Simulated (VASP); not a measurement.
# InRh (R-3m) in VASP: notebook, part 2 of 3

VASP 6.6.1.

## 4. Single point, PBEsol

INCAR reads:

```
PREC = Accurate
ENCUT = 520
EDIFF = 1E-6
ISMEAR = 0
SIGMA = 0.15
LREAL = F
LASPH = T
NELM = 100
ALGO = Fast
ISIF = 2
LWAVE = F
LCHARG = T
GGA = PS
LELF = T
LVHAR = T
NBANDS = 21
```

KPOINTS reads:

```
regular mesh
0
Gamma
  16 16 16
```

POSCAR reads:

```
InRh
1.0
    3.2840400670     -0.5052369334     -0.5052369334
   -0.5052369334      3.2840400670     -0.5052369334
   -0.5052369334     -0.5052369334      3.2840400670
In Rh
1 1
Direct
    0.5000000000      0.5000000000      0.5000000000
    0.0000000000      0.0000000000      0.0000000000
```

Potentials or basis: VASP PAW PBE potentials, release 64 (In_d, Rh_pv).

The run is started by

```console
$ cat potpaw_PBE.64/In_d/POTCAR potpaw_PBE.64/Rh_pv/POTCAR > POTCAR
$ mpirun -np 1 vasp_std > vasp.out
```

OUTCAR:

```text
PREC = Accurate
   ENCUT = 520
   EDIFF = 1E-6
   ISMEAR = 0
   LREAL = F
   LASPH = T
   NELM = 100
   ISIF = 2
   GGA = PS

 ion  position               nearest neighbor table
   1  0.500  0.500  0.500-   2 1.97   2 1.97   2 3.16   2 3.16   2 3.16   2 3.16   2 3.16   2 3.16

   2  0.000  0.000  0.000-   1 1.97   1 1.97   1 3.16   1 3.16   1 3.16   1 3.16   1 3.16   1 3.16

  LATTYP: Found a trigonal (rhomboedric) cell.
 ALAT       =     3.3608701075
 COS(alpha) =    -0.2711864407

  Lattice vectors:

 A1 = (   3.2840400670,  -0.5052369334,  -0.5052369334)
 A2 = (  -0.5052369334,   3.2840400670,  -0.5052369334)
 A3 = (  -0.5052369334,  -0.5052369334,   3.2840400670)

Analysis of symmetry for initial positions (statically):
=====================================================================
 Subroutine PRICEL returns:
 Original cell was already a primitive cell.

 Routine SETGRP: Setting up the symmetry group for a
 trigonal (rhombohedral) supercell.

 Subroutine GETGRP returns: Found 12 space group operations
 (whereof 12 operations were pure point group operations)
 out of a pool of 12 trial point group operations.

The static configuration has the point symmetry D_3d.

Analysis of symmetry for dynamics (positions and initial velocities):
=====================================================================
 Subroutine PRICEL returns:
 Original cell was already a primitive cell.

 Routine SETGRP: Setting up the symmetry group for a
 trigonal (rhombohedral) supercell.

 Subroutine GETGRP returns: Found 12 space group operations
 (whereof 12 operations were pure point group operations)
 out of a pool of 12 trial point group operations.

The dynamic configuration has the point symmetry D_3d.

 Subroutine INISYM returns: Found 12 space group operations
 (whereof 12 operations are pure point group operations),
 and found     1 'primitive' translations

----------------------------------------------------------------------------------------

                                     Primitive cell

  volume of cell :      32.6453

  direct lattice vectors                    reciprocal lattice vectors
     3.284040067 -0.505236933 -0.505236933     0.322547605  0.058645019  0.058645019
    -0.505236933  3.284040067 -0.505236933     0.058645019  0.322547605  0.058645019
    -0.505236933 -0.505236933  3.284040067     0.058645019  0.058645019  0.322547605

  length of vectors
     3.360870107  3.360870107  3.360870107     0.333039689  0.333039689  0.333039689

  position of ions in fractional coordinates (direct lattice)
     0.500000000  0.500000000  0.500000000
     0.000000000  0.000000000  0.000000000

  ion indices of the primitive-cell ions
   primitive index   ion index
                 1           1
                 2           2

----------------------------------------------------------------------------------------

 KPOINTS: regular mesh

Automatic generation of k-mesh.
 Grid dimensions read from file:
 generate k-points for:   16   16   16

 Generating k-lattice:

  Cartesian coordinates                     Fractional coordinates (reciprocal lattice)
     0.020159225  0.003665314  0.003665314     0.062500000  0.000000000  0.000000000
     0.003665314  0.020159225  0.003665314     0.000000000  0.062500000  0.000000000
     0.003665314  0.003665314  0.020159225     0.000000000  0.000000000  0.062500000

  Length of vectors
     0.020814981  0.020814981  0.020814981

  Shift w.r.t. Gamma in fractional coordinates (k-lattice)
     0.000000000  0.000000000  0.000000000

 Subroutine IBZKPT returns following result:
 ===========================================

 Found    417 irreducible k-points:

 Following reciprocal coordinates:
            Coordinates               Weight
  0.000000  0.000000  0.000000      1.000000
  0.062500  0.000000  0.000000      6.000000
  0.125000  0.000000  0.000000      6.000000
  0.187500  0.000000  0.000000      6.000000
  0.250000  0.000000  0.000000      6.000000
  0.312500  0.000000  0.000000      6.000000
[... 16 lines left out ...]
 -0.125000  0.062500  0.000000     12.000000
 -0.062500  0.062500  0.000000      6.000000
 [... further k-points ...]
   k-points           NKPTS =    417   k-points in BZ     NKDIM =    417   number of bands    NBANDS=     21
   number of dos      NEDOS =    301   number of ions     NIONS =      2
   total plane-waves  NPLWV =  21952
   dimension x,y,z NGX =    28 NGY =   28 NGZ =   28
   dimension x,y,z NGXF=    56 NGYF=   56 NGZF=   56
   ions per type =               1   1
   NGX,Y,Z   is equivalent  to a cutoff of  13.85, 13.85, 13.85 a.u.
   NGXF,Y,Z  is equivalent  to a cutoff of  27.70, 27.70, 27.70 a.u.
 SYSTEM =  unknown system
   PREC   = accura    normal or accurate (medium, high low for compatibility)
   ISTART =      0    job   : 0-new  1-cont  2-samecut
   ICHARG =      2    charge: 1-file 2-atom 10-const
   ISPIN  =      1    spin polarized calculation?
   LNONCOLLINEAR =      F non collinear calculations
   LSORBIT =      F    spin-orbit coupling
   LASPH  =      T    aspherical Exc in radial PAW
   ENCUT  =  520.0 eV  38.22 Ry    6.18 a.u.   6.25  6.25  6.25*2*pi/ulx,y,z
   NELM   =    100;   NELMIN=  2; NELMDL= -5     # of ELM steps
   EDIFF  = 0.1E-05   stopping-criterion for ELM
   LREAL  =      F    real-space projection
   EDIFFG = 0.1E-04   stopping-criterion for IOM
   NSW    =      0    number of steps for IOM
   IBRION =     -1    ionic relax: 0-MD 1-quasi-New 2-CG
   NFREE  =      0    steps in history (QN), initial steepest desc. (CG)
   ISIF   =      2    stress and relaxation
   ISYM   =      2    0-nonsym 1-usesym 2-fastsym
   POTIM  = 0.5000    time-step for ionic-motion
   TEBEG  =    0.0;   TEEND  =   0.0 temperature during run
   PSTRESS=    0.0 pullay stress
   NELECT =      28.0000    total number of electrons
   NUPDOWN=      -1.0000    fix difference up-down
   EMIN   =  10.00;   EMAX   =-10.00  energy-range for DOS
   EFERMI =   0.00;   METHOD = LEGACY
   ISMEAR =     0;   SIGMA  =   0.15  broadening in eV -4-tet -1-fermi 0-gaus
   EFERMI_NEDOS =   21; number of points for ismear=-14 and -15
   IALGO  =     68    algorithm
   IMIX   =      4    mixing-type and parameters
     AMIX     =   0.40;   BMIX     =  1.00
     AMIX_MAG =   1.60;   BMIX_MAG =  1.00
  volume/ion in A,a.u.               =      16.32       110.15
  Fermi-wavevector in a.u.,A,eV,Ry     =   1.555443  2.939361 32.917971  2.419403
  Thomas-Fermi vector in A             =   2.659383
   LORBIT       =      0    0 simple, 1 ext, 2 COOP (PROOUT), +10 PAW based schemes
   GGA     = PS    functional components
   LHFCALC =     F    Hartree Fock is set to
   AEXX    =    0.0000 exact exchange contribution
   IVDW    =     0    specifies the selected vdW correction
   LEPSILON=     F    determine dielectric tensor
   LRPA    =     F    only Hartree local field effects (RPA)
 non-spin polarized calculation
 RMM-DIIS sequential band-by-band and
 Gauss-broadening in eV      SIGMA  =   0.15
  energy-cutoff  :      520.00
  volume of cell :       32.65
 maximum number of plane-waves:       898
 NGX is ok and might be reduce to    28
   NGX = 13   NGY = 13   NGZ = 13

 number of electron      28.0000003 magnetization

 Free energy of the ion-electron system (eV)
  ---------------------------------------------------
  ext. energy  EPLUGINS =         0.00000000
  ---------------------------------------------------
  free energy    TOTEN  =        -3.07607501 eV

  energy without entropy =       -3.06437158  energy(sigma->0) =       -3.07022329

 E-fermi :  11.2411     XC(G=0): -12.6887

 val. band max:       11.2368345016   @ k =  -0.2500  -0.4375   0.1250
 cond. band min:      11.2451363455   @ k =  -0.4375   0.0625  -0.0000
 fundamental gap:      0.0083018439
 Fermi energy:        11.2411489078

 k-point     1 :       0.0000    0.0000    0.0000
  band No.  band energies     occupation
      1     -35.6313      2.00000
      2     -34.3797      2.00000
      3     -34.3797      2.00000
      4      -5.5042      2.00000
      5      -4.4936      2.00000
      6      -4.4936      2.00000
[... 13 lines left out ...]
     20      23.4301      0.00000
     21      24.2648      0.00000
[... 529 lines left out ...]
 k-point    24 :      -0.0625    0.0625    0.0000
  band No.  band energies     occupation
      1     -35.6316      2.00000
      2     -34.3816      2.00000
      3     -34.3802      2.00000
      4      -5.5044      2.00000
      5      -4.4906      2.00000
      6      -4.4833      2.00000
[... 13 lines left out ...]
     20      23.1380      0.00000
     21      24.4801      0.00000

 [... further k-points ...]

------------------------ aborting loop because EDIFF is reached ----------------------------------------

  FORCE on cell =-STRESS in cart. coord.  units (eV):
  Direction    XX          YY          ZZ          XY          YZ          ZX
  --------------------------------------------------------------------------------------
  -------------------------------------------------------------------------------------
  Total       22.7867535     22.7867535     22.7867535     25.4111869     25.4111869     25.4111869
  in kB     1118.3370805   1118.3370805   1118.3370805   1247.1400333   1247.1400333   1247.1400333
  external PRESSURE =    1118.3370805 kB  Pullay stress =       0.0000000 kB

 VOLUME and BASIS-vectors are now :
 -----------------------------------------------------------------------------
  energy-cutoff  :      520.00
  volume of cell :       32.65
      direct lattice vectors                 reciprocal lattice vectors
     3.284040067 -0.505236933 -0.505236933     0.322547605  0.058645019  0.058645019
    -0.505236933  3.284040067 -0.505236933     0.058645019  0.322547605  0.058645019
    -0.505236933 -0.505236933  3.284040067     0.058645019  0.058645019  0.322547605

 POSITION                                       TOTAL-FORCE (eV/Angst)
 -----------------------------------------------------------------------------------
      1.13678      1.13678      1.13678         0.000000     -0.000000     -0.000000
      0.00000      0.00000      0.00000        -0.000000      0.000000      0.000000
 -----------------------------------------------------------------------------------
    total drift:                               -0.000000      0.000000      0.000000

  FREE ENERGIE OF THE ION-ELECTRON SYSTEM (eV)
  ---------------------------------------------------
  free  energy   TOTEN  =        -3.0760750097 eV

  energy  without entropy=       -3.0643715765  energy(sigma->0) =       -3.07022329
```

Wall time 2.9 min (1 thread of Intel Xeon 6975P-C (Granite Rapids), shared host); peak memory 0.38 GiB.

What came out:

- Free energy: -3.0761 eV
- Pressure: 111.8 GPa
- Band gap on the k mesh: zero (bands 14 and 15 overlap by 1.18 eV)

Stress tensor (GPa, compression positive):
```
111.83 124.71 124.71
124.71 111.83 124.71
124.71 124.71 111.83
```

Caveat: atoms lie so close that the PAW spheres overlap strongly, which falsifies energies and pressures; the cell stands under pressure; the PAW data sets were made with another functional, which shifts forces and pressure a little; spin-orbit coupling is left out, which moves the levels of the heavy elements.

(Part 2 of 3 ends here.)
